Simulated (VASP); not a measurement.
# Sn4Pd (Ccce) in VASP: single point with PBEsol

Aim: the single point of Sn4Pd with PBEsol.

All numbers are computed with VASP 6.6.1; they aren't measurements. Logs are shortened: lines on timing, memory, paths and dates and some standing lists are left out, and cuts for length are marked.

## Step 1: The cell of the first run

Symmetry: Ccce, No. 68, orthorhombic system. Conventional cell: a = 6.444 Å, b = 11.433 Å, c = 6.399 Å, α = 90.00°, β = 90.00°, γ = 90.00°. Sn (site symmetry 1) has 2 Pd at 2.78 to 2.80 Å and 10 Sn at 3.03 to 3.72 Å within 3.8 Å. Within 3.7 Å of Pd (site symmetry 222) lie 8 Sn at 2.78 to 2.80 Å.

## Step 2: Single point, PBEsol

Contents of INCAR:

```
PREC = Accurate
ENCUT = 520
EDIFF = 1E-6
ISMEAR = 0
SIGMA = 0.1
LREAL = False
LASPH = True
NELM = 80
ALGO = Fast
ISIF = 2
LWAVE = False
LCHARG = False
GGA = PS
NBANDS = 77
```

Contents of KPOINTS:

```
regular mesh
0
Gamma
  6 6 6
```

Contents of POSCAR:

```
Sn4Pd
1.0
    3.2219778878     -5.7167021745      0.0000000000
    3.2219778878      5.7167021745      0.0000000000
    0.0000000000      0.0000000000      6.3988252395
Sn Pd
8 2
Direct
    0.9575443579      0.7058734179      0.8303093676
    0.0424556421      0.2941265821      0.8303093676
    0.7058734179      0.9575443579      0.1696906324
    0.2941265821      0.0424556421      0.1696906324
    0.5424556421      0.7941265821      0.6696906324
    0.4575443579      0.2058734179      0.6696906324
    0.7941265821      0.5424556421      0.3303093676
    0.2058734179      0.4575443579      0.3303093676
    0.5000000000      0.5000000000      0.0000000000
    0.0000000000      0.0000000000      0.5000000000
```

Potentials or basis: VASP PAW PBE potentials, release 64 (Sn_d, Pd).

Run with:

```
cat potpaw_PBE.64/Sn_d/POTCAR potpaw_PBE.64/Pd/POTCAR > POTCAR
mpirun -np 1 vasp_std > vasp.out
```

OUTCAR:

```text
PREC = Accurate
   ENCUT = 520
   EDIFF = 1E-6
   ISMEAR = 0
   LREAL = False
   LASPH = True
   NELM = 80
   ISIF = 2
   GGA = PS

 ion  position               nearest neighbor table
   1  0.958  0.706  0.830-  10 2.78   9 2.80   2 3.03   4 3.07   5 3.23   7 3.37   7 3.37   6 3.38
                             6 3.38   2 3.60   3 3.60   5 3.72
   2  0.042  0.294  0.830-  10 2.78   9 2.80   1 3.03   3 3.07   6 3.23   8 3.37   8 3.37   5 3.38
                             5 3.38   1 3.60   4 3.60   6 3.72
   3  0.706  0.958  0.170-  10 2.78   9 2.80   4 3.03   2 3.07   7 3.23   5 3.37   5 3.37   8 3.38
                             8 3.38   4 3.60   1 3.60   7 3.72
   4  0.294  0.042  0.170-  10 2.78   9 2.80   3 3.03   1 3.07   8 3.23   6 3.37   6 3.37   7 3.38
                             7 3.38   3 3.60   2 3.60   8 3.72
   5  0.542  0.794  0.670-   9 2.78  10 2.80   6 3.03   8 3.07   1 3.23   3 3.37   3 3.37   2 3.38
                             2 3.38   6 3.60   7 3.60   1 3.72
   6  0.458  0.206  0.670-   9 2.78  10 2.80   5 3.03   7 3.07   2 3.23   4 3.37   4 3.37   1 3.38
                             1 3.38   5 3.60   8 3.60   2 3.72
   7  0.794  0.542  0.330-   9 2.78  10 2.80   8 3.03   6 3.07   3 3.23   1 3.37   1 3.37   4 3.38
                             4 3.38   8 3.60   5 3.60   3 3.72
   8  0.206  0.458  0.330-   9 2.78  10 2.80   7 3.03   5 3.07   4 3.23   2 3.37   2 3.37   3 3.38
                             3 3.38   7 3.60   6 3.60   4 3.72
   9  0.500  0.500  0.000-   5 2.78   6 2.78   7 2.78   8 2.78   1 2.80   2 2.80   3 2.80   4 2.80

  10  0.000  0.000  0.500-   1 2.78   2 2.78   3 2.78   4 2.78   5 2.80   6 2.80   7 2.80   8 2.80

  LATTYP: Found a base centered orthorhombic cell.
 ALAT       =     6.4439557756
 B/A-ratio  =     1.7742834909
 C/A-ratio  =     0.9929964547

  Lattice vectors:

 A1 = (   3.2219778878,  -5.7167021745,   0.0000000000)
 A2 = (   3.2219778878,   5.7167021745,   0.0000000000)
 A3 = (   0.0000000000,   0.0000000000,   6.3988252395)

Analysis of symmetry for initial positions (statically):
=====================================================================
 Subroutine PRICEL returns:
 Original cell was already a primitive cell.

 Routine SETGRP: Setting up the symmetry group for a
 base centered orthorhombic supercell.

 Subroutine GETGRP returns: Found  8 space group operations
 (whereof  4 operations were pure point group operations)
 out of a pool of  8 trial point group operations.

The static configuration has the point symmetry D_2 .
 The point group associated with its full space group is D_2h.

[... 140 lines left out ...]
   NELECT =     132.0000    total number of electrons
   NUPDOWN=      -1.0000    fix difference up-down
   EMIN   =  10.00;   EMAX   =-10.00  energy-range for DOS
   EFERMI =   0.00;   METHOD = LEGACY
   ISMEAR =     0;   SIGMA  =   0.10  broadening in eV -4-tet -1-fermi 0-gaus
   EFERMI_NEDOS =   21; number of points for ismear=-14 and -15
   IALGO  =     68    algorithm
   IMIX   =      4    mixing-type and parameters
     AMIX     =   0.40;   BMIX     =  1.00
     AMIX_MAG =   1.60;   BMIX_MAG =  1.00
  volume/ion in A,a.u.               =      23.57       159.07
  Fermi-wavevector in a.u.,A,eV,Ry     =   1.349377  2.549953 24.773742  1.820819
  Thomas-Fermi vector in A             =   2.476969
   LORBIT       =      0    0 simple, 1 ext, 2 COOP (PROOUT), +10 PAW based schemes
   GGA     = PS    functional components
   LHFCALC =     F    Hartree Fock is set to
   AEXX    =    0.0000 exact exchange contribution
   IVDW    =     0    specifies the selected vdW correction
   LEPSILON=     F    determine dielectric tensor
   LRPA    =     F    only Hartree local field effects (RPA)
 non-spin polarized calculation
 RMM-DIIS sequential band-by-band and
 Gauss-broadening in eV      SIGMA  =   0.10
  energy-cutoff  :      520.00
  volume of cell :      235.72
 maximum number of plane-waves:      6376
 NGX is ok and might be reduce to    50
   NGX = 25   NGY = 25   NGZ = 23

 number of electron     131.9999985 magnetization

 Free energy of the ion-electron system (eV)
  ---------------------------------------------------
  ext. energy  EPLUGINS =         0.00000000
  ---------------------------------------------------
  free energy    TOTEN  =       -48.76927662 eV

  energy without entropy =      -48.75224808  energy(sigma->0) =      -48.76076235

 E-fermi :   8.7185     XC(G=0): -11.0203

 val. band max:        8.7059314335   @ k =   0.3333   0.1667   0.0000
 cond. band min:       8.7303211126   @ k =  -0.1667   0.1667   0.1667
 fundamental gap:      0.0243896791
 Fermi energy:         8.7185026360

 k-point     1 :       0.0000    0.0000    0.0000
  band No.  band energies     occupation
      1     -12.7720      2.00000
      2     -12.7695      2.00000
      3     -12.7495      2.00000
      4     -12.7236      2.00000
      5     -12.7080      2.00000
      6     -12.7065      2.00000
[... 1909 lines left out ...]
     76      12.6535      0.00000
     77      12.8118      0.00000

 [... further k-points ...]

------------------------ aborting loop because EDIFF is reached ----------------------------------------

  FORCE on cell =-STRESS in cart. coord.  units (eV):
  Direction    XX          YY          ZZ          XY          YZ          ZX
  --------------------------------------------------------------------------------------
  -------------------------------------------------------------------------------------
  Total       -0.0787516     -0.0924690     -0.0709741      0.0000000      0.0000000      0.0000000
  in kB       -0.5352683     -0.6285048     -0.4824056      0.0000000      0.0000000      0.0000000
  external PRESSURE =      -0.5487262 kB  Pullay stress =       0.0000000 kB

 VOLUME and BASIS-vectors are now :
 -----------------------------------------------------------------------------
  energy-cutoff  :      520.00
  volume of cell :      235.72
      direct lattice vectors                 reciprocal lattice vectors
     3.221977888 -5.716702174  0.000000000     0.155184181 -0.087463014  0.000000000
     3.221977888  5.716702174  0.000000000     0.155184181  0.087463014  0.000000000
     0.000000000  0.000000000  6.398825239     0.000000000  0.000000000  0.156278686

 POSITION                                       TOTAL-FORCE (eV/Angst)
 -----------------------------------------------------------------------------------
      5.35950     -1.43873      5.31300         0.000577     -0.003605      0.001840
      1.08446      1.43873      5.31300        -0.000577      0.003605      0.001840
      5.35950      1.43873      1.08582         0.000577      0.003605     -0.001840
      1.08446     -1.43873      1.08582        -0.000577     -0.003605     -0.001840
      4.30644      1.43873      4.28523        -0.000577      0.003605     -0.001840
      2.13752     -1.43873      4.28523         0.000577     -0.003605     -0.001840
      4.30644     -1.43873      2.11359        -0.000577     -0.003605      0.001840
      2.13752      1.43873      2.11359         0.000577      0.003605      0.001840
      3.22198      0.00000      0.00000         0.000000     -0.000000      0.000000
      0.00000      0.00000      3.19941         0.000000      0.000000      0.000000
 -----------------------------------------------------------------------------------
    total drift:                               -0.000000     -0.000000      0.000000

  FREE ENERGIE OF THE ION-ELECTRON SYSTEM (eV)
  ---------------------------------------------------
  free  energy   TOTEN  =       -48.7692766200 eV

  energy  without entropy=      -48.7522480791  energy(sigma->0) =      -48.76076235
```

OSZICAR:

```text
N       E                     dE             d eps       ncg     rms          rms(c)
DAV:   1     0.176069829542E+04    0.17607E+04   -0.60685E+04  8480   0.274E+03
DAV:   2     0.287665278661E+03   -0.14730E+04   -0.14444E+04  8008   0.802E+02
DAV:   3    -0.214565742996E+02   -0.30912E+03   -0.29834E+03  8257   0.265E+02
DAV:   4    -0.486144528805E+02   -0.27158E+02   -0.26229E+02  9193   0.792E+01
DAV:   5    -0.496181097006E+02   -0.10037E+01   -0.99638E+00  8939   0.154E+01    0.102E+01
RMM:   6    -0.490392812033E+02    0.57883E+00   -0.31404E+00  9166   0.712E+00    0.489E+00
RMM:   7    -0.488186718337E+02    0.22061E+00   -0.68027E-01  9874   0.355E+00    0.281E+00
RMM:   8    -0.487641339634E+02    0.54538E-01   -0.29798E-01 10108   0.235E+00    0.440E-01
RMM:   9    -0.487680228867E+02   -0.38889E-02   -0.92512E-02 12470   0.150E+00    0.249E-01
RMM:  10    -0.487689637813E+02   -0.94089E-03   -0.16529E-02 12279   0.530E-01    0.133E-01
RMM:  11    -0.487692476081E+02   -0.28383E-03   -0.34306E-03 13452   0.210E-01    0.391E-02
RMM:  12    -0.487692750332E+02   -0.27425E-04   -0.35913E-04 12696   0.734E-02    0.158E-02
RMM:  13    -0.487692771887E+02   -0.21555E-05   -0.79195E-05 11639   0.355E-02    0.813E-03
RMM:  14    -0.487692768954E+02    0.29332E-06   -0.16992E-05  9224   0.188E-02    0.538E-03
RMM:  15    -0.487692766200E+02    0.27534E-06   -0.54165E-06  7410   0.133E-02
   1 F= -.48769277E+02 E0= -.48760762E+02  d E =-.170285E-01
```

Wall time 37 min (1 thread of Oxide Virtual Turin-like, shared host); peak memory 0.76 GiB.

Results:

| Quantity | Value |
| --- | --- |
| Free energy | -48.7693 eV |
| Pressure | -0.1 GPa |
| Largest force | 0.004 eV/Å |
| Band gap on the k mesh | zero (bands 66 and 67 overlap by 0.87 eV) |

Forces in eV/Å, atoms in the order of the input:
```
Sn   0.001 -0.004  0.002
Sn  -0.001  0.004  0.002
Sn   0.001  0.004 -0.002
Sn  -0.001 -0.004 -0.002
Sn  -0.001  0.004 -0.002
Sn   0.001 -0.004 -0.002
Sn  -0.001 -0.004  0.002
Sn   0.001  0.004  0.002
Pd   0.000  0.000  0.000
Pd   0.000  0.000  0.000
```

Caveat: the PAW data sets were made with another functional, which shifts forces and pressure a little; spin-orbit coupling is left out, which moves the levels of the heavy elements.

The gap in the log of VASP goes by the Fermi energy; the results here count the filled bands.